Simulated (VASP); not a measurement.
# NaGa3 (Pm-3m) in VASP: a series of runs

NaGa3 is run at these levels: r2SCAN; tasks: single point.

Everything below comes from runs of VASP 6.6.1. Logs are shortened: lines on timing, memory, paths and dates and some standing lists are left out, and cuts for length are marked.

### 1 The cell of the first run

The structure is cubic, space group Pm-3m (No. 221). The conventional cell has a = 4.275 Å, b = 4.275 Å, c = 4.275 Å, α = 90.00°, β = 90.00°, γ = 90.00°. Na (site symmetry m-3m) has 12 Ga at 3.02 Å within 4.0 Å. Within 4.0 Å of Ga (site symmetry 4/mmm) lie 4 Na at 3.02 Å and 8 Ga at 3.02 Å.

### 2 Single point, r2SCAN

Input file POSCAR:

```
NaGa3
1.0
    4.2753430000      0.0000000000      0.0000000000
    0.0000000000      4.2753430000      0.0000000000
    0.0000000000      0.0000000000      4.2753430000
Na Ga
1 3
Direct
    0.0000000000      0.0000000000      0.0000000000
    0.0000000000      0.5000000000      0.5000000000
    0.5000000000      0.0000000000      0.5000000000
    0.5000000000      0.5000000000      0.0000000000
```

Input file INCAR.step1:

```
SYSTEM = NaGa3
PREC = Accurate
ENCUT = 520
ISMEAR = 0
SIGMA = 0.1
LREAL = .FALSE.
LASPH = .TRUE.
NELM = 100
NBANDS = 31
GGA = PE
ALGO = Normal
EDIFF = 1E-4
LWAVE = .TRUE.
LCHARG = .FALSE.
```

Input file INCAR.step2:

```
SYSTEM = NaGa3
PREC = Accurate
ENCUT = 520
EDIFF = 1E-7
ISMEAR = 0
SIGMA = 0.1
LREAL = .FALSE.
LASPH = .TRUE.
NELM = 100
ALGO = Normal
ISIF = 2
LWAVE = .FALSE.
LCHARG = .TRUE.
METAGGA = R2SCAN
LMIXTAU = .TRUE.
LELF = .TRUE.
LVHAR = .TRUE.
NBANDS = 31
ISTART = 1
```

Input file KPOINTS:

```
Automatic mesh
0
Gamma
  4 4 4
  0.5 0.5 0.5
```

Potentials or basis: VASP PAW PBE potentials, release 64 (Na_pv, Ga_d).

Launch:

```console
$ cat potpaw_PBE.64/Na_pv/POTCAR potpaw_PBE.64/Ga_d/POTCAR > POTCAR
$ cp INCAR.step1 INCAR
$ mpirun -np 1 vasp_std > vasp.out
$ cp INCAR.step2 INCAR
$ mpirun -np 1 vasp_std > vasp.out
```

OUTCAR:

```text
SYSTEM = NaGa3
   PREC = Accurate
   ENCUT = 520
   EDIFF = 1E-7
   ISMEAR = 0
   LREAL = .FALSE.
   LASPH = .TRUE.
   NELM = 100
   ISIF = 2
   METAGGA = R2SCAN
   ISTART = 1

 ion  position               nearest neighbor table
   1  0.000  0.000  0.000-
   2  0.000  0.500  0.500-
   3  0.500  0.000  0.500-
   4  0.500  0.500  0.000-

  LATTYP: Found a simple cubic cell.
 ALAT       =     4.2753430000

  Lattice vectors:

 A1 = (   4.2753430000,   0.0000000000,   0.0000000000)
 A2 = (   0.0000000000,   4.2753430000,   0.0000000000)
 A3 = (   0.0000000000,   0.0000000000,   4.2753430000)

Analysis of symmetry for initial positions (statically):
=====================================================================
 Subroutine PRICEL returns:
 Original cell was already a primitive cell.

 Routine SETGRP: Setting up the symmetry group for a
 simple cubic supercell.

 Subroutine GETGRP returns: Found 48 space group operations
 (whereof 48 operations were pure point group operations)
 out of a pool of 48 trial point group operations.

The static configuration has the point symmetry O_h .

Analysis of symmetry for dynamics (positions and initial velocities):
=====================================================================
 Subroutine PRICEL returns:
 Original cell was already a primitive cell.

 Routine SETGRP: Setting up the symmetry group for a
 simple cubic supercell.

 Subroutine GETGRP returns: Found 48 space group operations
 (whereof 48 operations were pure point group operations)
 out of a pool of 48 trial point group operations.

The dynamic configuration has the point symmetry O_h .

 Subroutine INISYM returns: Found 48 space group operations
 (whereof 48 operations are pure point group operations),
 and found     1 'primitive' translations

----------------------------------------------------------------------------------------

                                     Primitive cell

  volume of cell :      78.1471

  direct lattice vectors                    reciprocal lattice vectors
     4.275343000  0.000000000  0.000000000     0.233899362  0.000000000  0.000000000
     0.000000000  4.275343000  0.000000000     0.000000000  0.233899362  0.000000000
     0.000000000  0.000000000  4.275343000     0.000000000  0.000000000  0.233899362

[... 62 lines left out ...]
   LSORBIT =      F    spin-orbit coupling
   LASPH  =      T    aspherical Exc in radial PAW
   ENCUT  =  520.0 eV  38.22 Ry    6.18 a.u.   7.95  7.95  7.95*2*pi/ulx,y,z
   NELM   =    100;   NELMIN=  2; NELMDL=  0     # of ELM steps
   EDIFF  = 0.1E-06   stopping-criterion for ELM
   LREAL  =      F    real-space projection
   EDIFFG = 0.1E-05   stopping-criterion for IOM
   NSW    =      0    number of steps for IOM
   IBRION =     -1    ionic relax: 0-MD 1-quasi-New 2-CG
   NFREE  =      0    steps in history (QN), initial steepest desc. (CG)
   ISIF   =      2    stress and relaxation
   ISYM   =      2    0-nonsym 1-usesym 2-fastsym
   POTIM  = 0.5000    time-step for ionic-motion
   TEBEG  =    0.0;   TEEND  =   0.0 temperature during run
   PSTRESS=    0.0 pullay stress
   NELECT =      46.0000    total number of electrons
   NUPDOWN=      -1.0000    fix difference up-down
   EMIN   =  10.00;   EMAX   =-10.00  energy-range for DOS
   EFERMI =   0.00;   METHOD = LEGACY
   ISMEAR =     0;   SIGMA  =   0.10  broadening in eV -4-tet -1-fermi 0-gaus
   EFERMI_NEDOS =   21; number of points for ismear=-14 and -15
   IALGO  =     38    algorithm
   IMIX   =      4    mixing-type and parameters
     AMIX     =   0.40;   BMIX     =  1.00
     AMIX_MAG =   1.60;   BMIX_MAG =  1.00
  volume/ion in A,a.u.               =      19.54       131.84
  Fermi-wavevector in a.u.,A,eV,Ry     =   1.372007  2.592718 25.611668  1.882405
  Thomas-Fermi vector in A             =   2.497653
   LORBIT       =      0    0 simple, 1 ext, 2 COOP (PROOUT), +10 PAW based schemes
   METAGGA = R2SCAN    functional components
   LHFCALC =     F    Hartree Fock is set to
   AEXX    =    0.0000 exact exchange contribution
   IVDW    =     0    specifies the selected vdW correction
   LEPSILON=     F    determine dielectric tensor
   LRPA    =     F    only Hartree local field effects (RPA)
 non-spin polarized calculation
 Gauss-broadening in eV      SIGMA  =   0.10
  energy-cutoff  :      520.00
  volume of cell :       78.15
 maximum number of plane-waves:      2118
 NGX is ok and might be reduce to    32
   NGX = 15   NGY = 15   NGZ = 15

 number of electron      45.9999971 magnetization

 Free energy of the ion-electron system (eV)
  ---------------------------------------------------
  ext. energy  EPLUGINS =         0.00000000
  ---------------------------------------------------
  free energy    TOTEN  =       -37.92165465 eV

  energy without entropy =      -37.90233788  energy(sigma->0) =      -37.91199626

 E-fermi :   4.6138     XC(G=0): -11.2225

 val. band max:        4.5834169687   @ k =   0.3750   0.1250   0.1250
 cond. band min:       4.8615789311   @ k =   0.1250   0.1250   0.1250
 fundamental gap:      0.2781619624
 Fermi energy:         4.6138442239

 k-point     1 :       0.1250    0.1250    0.1250
  band No.  band energies     occupation
      1     -20.7995      2.00000
      2     -20.7990      2.00000
      3     -20.7990      2.00000
      4     -11.1973      2.00000
      5     -11.1840      2.00000
      6     -11.1840      2.00000
[... 125 lines left out ...]
     30      13.9689      0.00000
     31      13.9689      0.00000

------------------------ aborting loop because EDIFF is reached ----------------------------------------

  FORCE on cell =-STRESS in cart. coord.  units (eV):
  Direction    XX          YY          ZZ          XY          YZ          ZX
  --------------------------------------------------------------------------------------
  -------------------------------------------------------------------------------------
  Total       -1.3086366     -1.3086366     -1.3086366      0.0000000     -0.0000000      0.0000000
  in kB      -26.8297575    -26.8297575    -26.8297575      0.0000000     -0.0000000      0.0000000
  external PRESSURE =     -26.8297575 kB  Pullay stress =       0.0000000 kB

 VOLUME and BASIS-vectors are now :
 -----------------------------------------------------------------------------
  energy-cutoff  :      520.00
  volume of cell :       78.15
      direct lattice vectors                 reciprocal lattice vectors
     4.275343000  0.000000000  0.000000000     0.233899362  0.000000000  0.000000000
     0.000000000  4.275343000  0.000000000     0.000000000  0.233899362  0.000000000
     0.000000000  0.000000000  4.275343000     0.000000000  0.000000000  0.233899362

 POSITION                                       TOTAL-FORCE (eV/Angst)
 -----------------------------------------------------------------------------------
      0.00000      0.00000      0.00000         0.000000      0.000000      0.000000
      0.00000      2.13767      2.13767         0.000000      0.000000      0.000000
      2.13767      0.00000      2.13767         0.000000      0.000000      0.000000
      2.13767      2.13767      0.00000         0.000000      0.000000      0.000000
 -----------------------------------------------------------------------------------
    total drift:                                0.000000     -0.000000     -0.000000

  FREE ENERGIE OF THE ION-ELECTRON SYSTEM (eV)
  ---------------------------------------------------
  free  energy   TOTEN  =       -37.9216546456 eV

  energy  without entropy=      -37.9023378826  energy(sigma->0) =      -37.91199626
```

OUTCAR.step1:

```text
SYSTEM = NaGa3
   PREC = Accurate
   ENCUT = 520
   ISMEAR = 0
   LREAL = .FALSE.
   LASPH = .TRUE.
[... 342 lines left out ...]
      0.00000      2.13767      2.13767         0.000000      0.000000      0.000000
      2.13767      0.00000      2.13767         0.000000      0.000000      0.000000
      2.13767      2.13767      0.00000         0.000000      0.000000      0.000000
 -----------------------------------------------------------------------------------
    total drift:                                0.000000     -0.000000     -0.000000

  FREE ENERGIE OF THE ION-ELECTRON SYSTEM (eV)
  ---------------------------------------------------
  free  energy   TOTEN  =       -10.2045104812 eV

  energy  without entropy=      -10.1848984220  energy(sigma->0) =      -10.19470445
```

OSZICAR.step1:

```text
N       E                     dE             d eps       ncg     rms          rms(c)
DAV:   1     0.318088788611E+03    0.31809E+03   -0.22849E+04   272   0.257E+03
DAV:   2     0.249168003879E+02   -0.29317E+03   -0.28526E+03   255   0.501E+02
DAV:   3    -0.939006442205E+01   -0.34307E+02   -0.34035E+02   283   0.144E+02
DAV:   4    -0.102760622929E+02   -0.88600E+00   -0.88500E+00   291   0.261E+01
DAV:   5    -0.102974156152E+02   -0.21353E-01   -0.21349E-01   276   0.411E+00    0.160E+00
DAV:   6    -0.102243678884E+02    0.73048E-01   -0.16888E-01   307   0.477E+00    0.832E-01
DAV:   7    -0.102065227539E+02    0.17845E-01   -0.28878E-02   306   0.178E+00    0.247E-01
DAV:   8    -0.102045050096E+02    0.20177E-02   -0.55559E-03   283   0.818E-01    0.296E-02
DAV:   9    -0.102045104812E+02   -0.54716E-05   -0.31850E-04   251   0.161E-01
   1 F= -.10204510E+02 E0= -.10194704E+02  d E =-.196121E-01
```

Run time: 27 s. Hardware: 1 thread of AMD EPYC 9R45 (Zen 5), shared host; peak memory 0.16 GiB.

What came out:

| Item | Value |
| --- | --- |
| Free energy | -37.9217 eV |
| Pressure | -2.7 GPa |
| Band gap on the k mesh | zero (bands 23 and 24 overlap by 2.39 eV) |

Caveat: the k points lie up to 0.37 Å⁻¹ apart, too coarse for converged energies and pressures of a metal; the PAW data sets were made with another functional, which shifts forces and pressure a little.

### 3 Single point, r2SCAN

POSCAR is that of step 2.

Input file INCAR.step1:

```
ALGO     = Normal         # electronic algorithm
EDIFF    = 1E-4           # SCF threshold, eV
ENCUT    = 520            # plane-wave cutoff, eV
GGA      = PE             # functional
ISMEAR   = 0              # smearing method
LASPH    = True           # aspherical terms in the spheres
LCHARG   = False          # write CHGCAR
LREAL    = False          # projectors in reciprocal space
LWAVE    = True           # write WAVECAR
NBANDS   = 31             # bands
NELM     = 100            # most SCF steps
PREC     = Accurate       # precision mode
SIGMA    = 0.1            # smearing width, eV
```

Input file INCAR.step2:

```
ALGO     = Normal         # electronic algorithm
EDIFF    = 1E-6           # SCF threshold, eV
ENCUT    = 520            # plane-wave cutoff, eV
ISIF     = 2              # what is computed and relaxed
ISMEAR   = 0              # smearing method
ISTART   = 1            
LASPH    = True           # aspherical terms in the spheres
LCHARG   = True           # write CHGCAR
LELF     = True           # ELF
LMIXTAU  = True         
LREAL    = False          # projectors in reciprocal space
LVHAR    = True         
LWAVE    = False          # write WAVECAR
METAGGA  = R2SCAN         # meta-GGA
NBANDS   = 31             # bands
NELM     = 100            # most SCF steps
PREC     = Accurate       # precision mode
SIGMA    = 0.1            # smearing width, eV
```

Input file KPOINTS:

```
Automatic mesh
0
Gamma
  6 6 6
  0.5 0.5 0.5
```

Potentials or basis: VASP PAW PBE potentials, release 64 (Na_pv, Ga_d).

Launch:

```console
$ cat potpaw_PBE.64/Na_pv/POTCAR potpaw_PBE.64/Ga_d/POTCAR > POTCAR
$ cp INCAR.step1 INCAR
$ mpirun -np 1 vasp_std > vasp.out
$ cp INCAR.step2 INCAR
$ mpirun -np 1 vasp_std > vasp.out
```

Wall time 39 s (1 thread of AMD EPYC 9R45 (Zen 5), shared host); peak memory 0.16 GiB.

Results (log left out):

| Item | Value |
| --- | --- |
| Free energy | -37.8521 eV |
| Pressure | -2.0 GPa |
| Band gap on the k mesh | zero (bands 23 and 24 overlap by 2.75 eV) |

Levels at points of the mesh, in eV from the Fermi level:
```
           k point  band 19  band 20  band 21  band 22  band 23  band 24  band 25  band 26
(0.08, 0.08, 0.08)   -10.14    -3.30    -3.30    -1.87    -0.33    -0.33     4.04     4.04
```

Caveat: the PAW data sets were made with another functional, which shifts forces and pressure a little.

The gap in the log of VASP goes by the Fermi energy; the results here count the filled bands.